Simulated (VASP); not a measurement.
# NaHg3 (P1) in VASP: further runs, part 2 of 2

VASP 6.6.1. Earlier steps stand in the parts before.

## Step 3: Single point, PBEsol

Input file INCAR:

```
PREC = Accurate
ENCUT = 400
EDIFF = 1E-6
ISMEAR = -1
SIGMA = 0.1
LREAL = False
LASPH = True
NELM = 120
ALGO = Normal
ISIF = 2
LWAVE = False
LCHARG = True
GGA = PS
LELF = True
LVHAR = True
NBANDS = 53
GGA_COMPAT = False
```

Input file KPOINTS:

```
Automatic mesh
0
Gamma
  1 2 2
```

Input file POSCAR:

```
NaHg3
1.0
    9.2812600000      0.0000000000      0.0000000000
    0.0000000000      4.6406300000      0.0000000000
    0.0000000000      0.0000000000      4.6406300000
Na Hg
2 6
Direct
    0.0270928732      0.0526781924     -0.1543227967
    0.4976559217      0.1118766202     -0.0272865969
   -0.0026711890      0.5145228126      0.4986320823
    0.2547795235     -0.0322889349      0.4922086010
    0.2387908538      0.5264733452      0.0579826446
    0.4802952401      0.5162646020      0.5167580695
    0.7364143446      0.0096691613      0.5108995977
    0.7481070458      0.4737225334     -0.0082829271
```

Potentials or basis: VASP PAW PBE potentials, release 64 (Na_pv, Hg).

Run with:

```bash
cat potpaw_PBE.64/Na_pv/POTCAR potpaw_PBE.64/Hg/POTCAR > POTCAR
mpirun -np 1 vasp_std > vasp.out
```

OUTCAR:

```text
PREC = Accurate
   ENCUT = 400
   EDIFF = 1E-6
   ISMEAR = -1
   LREAL = False
   LASPH = True
   NELM = 120
   ISIF = 2
   GGA = PS

 ion  position               nearest neighbor table
   1  0.027  0.053  0.846-   3 2.70   4 2.70   3 2.98   5 3.11   7 3.12   5 3.29   8 3.31
   2  0.498  0.112  0.973-   6 2.83   8 2.87   5 3.10   7 3.12   6 3.15   4 3.24
   3  0.997  0.515  0.499-   1 2.70   1 2.98   5 3.03   4 3.18   8 3.26   8 3.30   7 3.34   7 3.37
                             5 3.43   4 3.49
   4  0.255  0.968  0.492-   1 2.70   5 2.88   6 2.96   3 3.18   2 3.24   5 3.29   6 3.30   5 3.33
                             3 3.49   5 3.69
   5  0.239  0.526  0.058-   4 2.88   3 3.03   6 3.09   2 3.10   1 3.11   1 3.29   4 3.29   4 3.33
                             6 3.37   3 3.43   4 3.69
   6  0.480  0.516  0.517-   2 2.83   4 2.96   5 3.09   2 3.15   4 3.30   7 3.30   8 3.33   7 3.34
                             5 3.37   8 3.49
   7  0.736  0.010  0.511-   8 3.10   2 3.12   1 3.12   8 3.23   6 3.30   3 3.34   8 3.34   6 3.34
                             3 3.37   8 3.46
   8  0.748  0.474  0.992-   2 2.87   7 3.10   7 3.23   3 3.26   3 3.30   1 3.31   6 3.33   7 3.34
                             7 3.46   6 3.49

  LATTYP: Found a simple tetragonal cell.
 ALAT       =     4.6406300000
 C/A-ratio  =     2.0000000000

  Lattice vectors:

 A1 = (   0.0000000000,   4.6406300000,   0.0000000000)
 A2 = (   0.0000000000,   0.0000000000,   4.6406300000)
 A3 = (   9.2812600000,   0.0000000000,   0.0000000000)

Analysis of symmetry for initial positions (statically):
=====================================================================
 Subroutine PRICEL returns:
 Original cell was already a primitive cell.

 Routine SETGRP: Setting up the symmetry group for a
 simple tetragonal supercell.

 Subroutine GETGRP returns: Found  1 space group operations
 (whereof  1 operations were pure point group operations)
 out of a pool of 16 trial point group operations.

The static configuration has the point symmetry C_1 .

Analysis of symmetry for dynamics (positions and initial velocities):
=====================================================================
[... 129 lines left out ...]
   IVDW    =     0    specifies the selected vdW correction
   LEPSILON=     F    determine dielectric tensor
   LRPA    =     F    only Hartree local field effects (RPA)
 non-spin polarized calculation
  energy-cutoff  :      400.00
  volume of cell :      199.88
 maximum number of plane-waves:      3679
 NGX is ok and might be reduce to    64
   NGX = 31   NGY = 15   NGZ = 15

 number of electron      86.0000038 magnetization

 Free energy of the ion-electron system (eV)
  ---------------------------------------------------
  ext. energy  EPLUGINS =         0.00000000
  ---------------------------------------------------
  free energy    TOTEN  =        -7.07611867 eV

  energy without entropy =       -6.91885179  energy(sigma->0) =       -6.99748523

 E-fermi :   1.6350     XC(G=0):  -9.9514

 val. band max:        1.5598961548   @ k =   0.0000   0.0000   0.0000
 cond. band min:       1.7582956473   @ k =   0.0000   0.0000   0.5000
 fundamental gap:      0.1983994925
 Fermi energy:         1.6350176865

 k-point     1 :       0.0000    0.0000    0.0000
  band No.  band energies     occupation
      1     -21.9185      2.00000
      2     -21.9145      2.00000
      3     -21.9071      2.00000
      4     -21.8925      2.00000
      5     -21.8835      2.00000
      6     -21.8805      2.00000
[... 213 lines left out ...]
     52       6.8337      0.00000
     53       6.8723      0.00000

------------------------ aborting loop because EDIFF is reached ----------------------------------------

  FORCE on cell =-STRESS in cart. coord.  units (eV):
  Direction    XX          YY          ZZ          XY          YZ          ZX
  --------------------------------------------------------------------------------------
  -------------------------------------------------------------------------------------
  Total       -1.7497222     -1.8372494     -2.5730716     -0.2458659     -0.1573346     -0.5826280
  in kB      -14.0255161    -14.7271218    -20.6253647     -1.9708247     -1.2611714     -4.6702606
  external PRESSURE =     -16.4593342 kB  Pullay stress =       0.0000000 kB

 VOLUME and BASIS-vectors are now :
 -----------------------------------------------------------------------------
  energy-cutoff  :      400.00
  volume of cell :      199.88
      direct lattice vectors                 reciprocal lattice vectors
     9.281260000  0.000000000  0.000000000     0.107743992  0.000000000  0.000000000
     0.000000000  4.640630000  0.000000000     0.000000000  0.215487983  0.000000000
     0.000000000  0.000000000  4.640630000     0.000000000  0.000000000  0.215487983

 POSITION                                       TOTAL-FORCE (eV/Angst)
 -----------------------------------------------------------------------------------
      0.25146      0.24446      3.92447        -0.571798     -0.439668      1.359315
      4.61887      0.51918      4.51400        -0.227080     -0.845053      0.377865
      9.25647      2.38771      2.31397        -0.314973      0.463730     -0.638865
      2.36468      4.49079      2.28416         0.505386      0.510851     -0.242690
      2.21628      2.44317      0.26908        -0.095136     -0.219839     -0.535921
      4.45775      2.39579      2.39808         0.356742      0.324248     -0.129793
      6.83485      0.04487      2.37090         0.018163     -0.159421     -0.335291
      6.94338      2.19837      4.60219         0.328696      0.365152      0.145380
 -----------------------------------------------------------------------------------
    total drift:                               -0.001398     -0.000150     -0.000728

  FREE ENERGIE OF THE ION-ELECTRON SYSTEM (eV)
  ---------------------------------------------------
  free  energy   TOTEN  =        -7.0761186714 eV

  energy  without entropy=       -6.9188517868  energy(sigma->0) =       -6.99748523
```

OSZICAR:

```text
N       E                     dE             d eps       ncg     rms          rms(c)
DAV:   1     0.751345573189E+03    0.75135E+03   -0.36633E+04   424   0.141E+03
DAV:   2     0.390536755100E+02   -0.71229E+03   -0.68899E+03   424   0.416E+02
DAV:   3    -0.680482665869E+01   -0.45859E+02   -0.44824E+02   465   0.113E+02
DAV:   4    -0.774800499509E+01   -0.94318E+00   -0.93795E+00   467   0.163E+01
DAV:   5    -0.775875466614E+01   -0.10750E-01   -0.10742E-01   460   0.181E+00    0.620E+00
DAV:   6    -0.714442097142E+01    0.61433E+00   -0.16559E+00   439   0.753E+00    0.523E+00
DAV:   7    -0.709030049292E+01    0.54120E-01   -0.16454E-01   468   0.178E+00    0.338E+00
DAV:   8    -0.707612670064E+01    0.14174E-01   -0.27176E-02   462   0.101E+00    0.238E-01
DAV:   9    -0.707604914242E+01    0.77558E-04   -0.28996E-03   486   0.451E-01    0.116E-01
DAV:  10    -0.707610327686E+01   -0.54134E-04   -0.43494E-04   470   0.154E-01    0.619E-02
DAV:  11    -0.707611989678E+01   -0.16620E-04   -0.74579E-05   449   0.568E-02    0.748E-03
DAV:  12    -0.707611854629E+01    0.13505E-05   -0.62829E-06   427   0.193E-02    0.466E-03
DAV:  13    -0.707611867143E+01   -0.12514E-06   -0.18727E-06   265   0.979E-03
   1 F= -.70761187E+01 E0= -.69974852E+01  d E =-.157267E+00
```

Wall time 33 s (1 thread of AMD EPYC 7R43 (Zen 3), shared host); peak memory 0.19 GiB.

Results:

```yaml
Free_energy: -7.0761 eV
Pressure: -1.6 GPa
Largest_force: 1.539 eV/Å
Band_gap_on_the_k_mesh: zero (bands 43 and 44 overlap by 1.43 eV)
```

Forces in eV/Å, atoms in the order of the input:
```
Na  -0.572 -0.440  1.359
Na  -0.227 -0.845  0.378
Hg  -0.315  0.464 -0.639
Hg   0.505  0.511 -0.243
Hg  -0.095 -0.220 -0.536
Hg   0.357  0.324 -0.130
Hg   0.018 -0.159 -0.335
Hg   0.329  0.365  0.145
```

Stress tensor (GPa, compression positive):
```
-1.40 -0.20 -0.47
-0.20 -1.47 -0.13
-0.47 -0.13 -2.06
```

Caveat: the k points lie up to 0.68 Å⁻¹ apart, too coarse for converged energies and pressures of a metal; the PAW data sets were made with another functional, which shifts forces and pressure a little; spin-orbit coupling is left out, which moves the levels of the heavy elements.

The gap in the log of VASP goes by the Fermi energy; the results here count the filled bands.